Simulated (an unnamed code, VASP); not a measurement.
# Cross-check of InAs between VASP and the unnamed code, part 3 of 3

Aim: how closely do two programs agree when they are given the same cell, functional and k mesh? The cell is taken from a series of runs on this material, whose earlier steps may have relaxed, scaled, displaced or heated it; both programs get it as it stands.

VASP 6.6.1 and the unnamed code.

So far: Set-up; the unnamed code: zone-centre phonons, LDA; VASP: zone-centre phonons, LDA.

## (3) VASP: zone-centre phonons, LDA (continued)

Level of this step: LDA; plane waves and PAW (As, In_d) (VASP).

Numbers of over 12 decimals in the logs are rounded to 6 here.

Parts of OUTCAR (step 3):

```text
ion  position               nearest neighbor table
   1  0.750  0.750  0.750-   2 2.60   2 2.60   2 2.60   2 2.60
   2  0.000  0.000  0.000-   1 2.60   1 2.60   1 2.60   1 2.60

  LATTYP: Found a trigonal (rhomboedric) cell.
 ALAT       =     4.2460765923
 COS(alpha) =     0.4998111828

 Subroutine GETGRP returns: Found  6 space group operations
 (whereof  6 operations were pure point group operations)

The static configuration has the point symmetry C_3v.

   k-points           NKPTS =   1728   k-points in BZ     NKDIM =   1728   number of bands    NBANDS=     15

   dimension x,y,z NGX =    32 NGY =   32 NGZ =   32
   dimension x,y,z NGXF=    64 NGYF=   64 NGZF=   64

   ENCUT  =  500.0 eV  36.75 Ry    6.06 a.u.   7.74  7.74  7.74*2*pi/ulx,y,z

   NELECT =      18.0000    total number of electrons

 k-points in reciprocal lattice and weights: Points of the shifted mesh
   0.04166667  0.04166667  0.04166667       0.001
   0.04166667  0.04166667  0.12500000       0.001
   0.04166667  0.04166667  0.20833333       0.001
   0.04166667  0.04166667  0.29166667       0.001
   0.04166667  0.04166667  0.37500000       0.001
   0.04166667  0.04166667  0.45833333       0.001
   0.04166667  0.04166667  0.54166667       0.001
   0.04166667  0.04166667  0.62500000       0.001
   0.04166667  0.04166667  0.70833333       0.001
[...]
0.95833333  0.95833333  0.87500000       0.001
   0.95833333  0.95833333  0.95833333       0.001

 average (electrostatic) potential at core
       1 -52.9219       2 -95.9278

  Total        0.2678917      0.2678917      0.2678917      0.0004492      0.0004492      0.0004492
  in kB        7.9268097      7.9268097      7.9268097      0.0132909      0.0132909      0.0132909
  external PRESSURE =       7.9268097 kB  Pullay stress =       0.0000000 kB

  energy-cutoff  :      500.00
  volume of cell :       54.15
      direct lattice vectors                 reciprocal lattice vectors
    -0.000566884  3.002429525  3.002429525    -0.166484646  0.166516085  0.166516085
     3.002429525 -0.000566884  3.002429525     0.166516085 -0.166484646  0.166516085
     3.002429525  3.002429525 -0.000566884     0.166516085  0.166516085 -0.166484646

 POSITION                                       TOTAL-FORCE (eV/Angst)
 -----------------------------------------------------------------------------------
      4.50306      4.50306      4.50306        -0.000151     -0.000151     -0.000151
      0.00016      0.00016      0.00016         0.000151      0.000151      0.000151
 -----------------------------------------------------------------------------------
    total drift:                                0.000012      0.000012      0.000012

 Eigenvectors and eigenvalues of the dynamical matrix
 ----------------------------------------------------

   1 f  =    6.565883 THz    41.254660 2PiTHz  219.014283 cm-1    27.154298 meV
             X         Y         Z           dx          dy          dz
      4.503057  4.503057  4.503057    -0.449513   -0.449513   -0.449513
      0.000162  0.000162  0.000162     0.362314    0.362314    0.362314

   2 f  =    6.562851 THz    41.235606 2PiTHz  218.913129 cm-1    27.141757 meV
             X         Y         Z           dx          dy          dz
      4.503057  4.503057  4.503057     0.328825   -0.635596    0.306771
      0.000162  0.000162  0.000162    -0.265020    0.512266   -0.247246

   3 f  =    6.562851 THz    41.235606 2PiTHz  218.913129 cm-1    27.141757 meV
             X         Y         Z           dx          dy          dz
      4.503057  4.503057  4.503057    -0.544076   -0.012733    0.556809
      0.000162  0.000162  0.000162     0.438505    0.010262   -0.448767

   4 f/i=    0.007038 THz     0.044220 2PiTHz    0.234757 cm-1     0.029106 meV
             X         Y         Z           dx          dy          dz
      4.503057  4.503057  4.503057     0.362314    0.362314    0.362314
      0.000162  0.000162  0.000162     0.449513    0.449513    0.449513

   5 f/i=    0.007247 THz     0.045536 2PiTHz    0.241744 cm-1     0.029972 meV
             X         Y         Z           dx          dy          dz
      4.503057  4.503057  4.503057    -0.512046    0.240272    0.271775
      0.000162  0.000162  0.000162    -0.635323    0.298118    0.337205

   6 f/i=    0.007247 THz     0.045536 2PiTHz    0.241744 cm-1     0.029972 meV
             X         Y         Z           dx          dy          dz
      4.503057  4.503057  4.503057    -0.018188    0.452539   -0.434351
      0.000162  0.000162  0.000162    -0.022567    0.561489   -0.538922

 ELASTIC MODULI CONTR FROM IONIC RELAXATION (kBar)
 Direction    XX          YY          ZZ          XY          YZ          ZX
 --------------------------------------------------------------------------------
 XX          -0.0012      0.0002      0.0002     -0.0094      0.5792     -0.0906
 YY           0.0002     -0.0012      0.0002     -0.0906     -0.0094      0.5792
 ZZ           0.0002      0.0002     -0.0012      0.5792     -0.0906     -0.0094
 XY          -0.0094     -0.0906      0.5792   -275.1889      0.9394      0.9394
 YZ           0.5792     -0.0094     -0.0906      0.9394   -275.1889      0.9394
 ZX          -0.0906      0.5792     -0.0094      0.9394      0.9394   -275.1889
 --------------------------------------------------------------------------------
```

## (4) Comparison

Known differences besides the potentials themselves: the two LDA forms differ slightly; the data sets hold 28 valence electrons in the unnamed code (on its PAW soft_1 files) and 18 in VASP; the cutoff is 420 eV in the unnamed code and 500 eV in VASP; VASP's log shows a relativistic correction to its local exchange, the unnamed code's none. Total energies have different zeros and are not compared.

Compared:

```csv
quantity,unnamed code,VASP,difference
optical mode 1 to 3 (cm⁻¹),218.1,218.9,-0.37 %
```

Modes are paired by rising frequency, not by their patterns, so a pair may set unlike modes beside each other; they are those without the splitting of longitudinal modes.

## (5) Results

| Item | Value |
| --- | --- |
| r.m.s. difference of the optical zone-centre modes, each program's sorted by frequency (zone-centre phonons, LDA) | 0.81 cm⁻¹ |

What this shows: The r.m.s. difference of the optical zone-centre modes, each program's sorted by frequency is 0.81 cm⁻¹ (zone-centre phonons, LDA). The data sets hold unlike numbers of valence electrons (28 in the unnamed code and 18 in VASP), so part of the differences may come from the potentials. Such differences can come from data sets, numerical settings and the points named under the comparisons, not from the functional's error against experiment.

Run times and hardware (DFPT phonons, LDA, InAs, 2 atoms, k-mesh 12×12×12), on shared hosts:

| program | cutoff | hardware | wall time |
| --- | --- | --- | --- |
| VASP | 500 eV | 2 MPI ranks of Intel Xeon 6975P-C (Granite Rapids) | not given |
| unnamed code | 420 eV | 4 threads of AMD EPYC 7B13 (Zen 3) | 28 s |

[Lines on the potential files, build, host, timing and source positions are cut from VASP's logs without a mark.]

[Logs are printed without paths, hosts, clocks, repeated set-up lines and the standing remarks that a program may print on its own settings, such as how far it seeks lower states.]

[Hosts, paths, dates, database ids (printed as entryN), source tags and the programs' standing remarks are cut or masked in the printed files.]

[VASP runs that did not converge can be left out without a line of their own.]
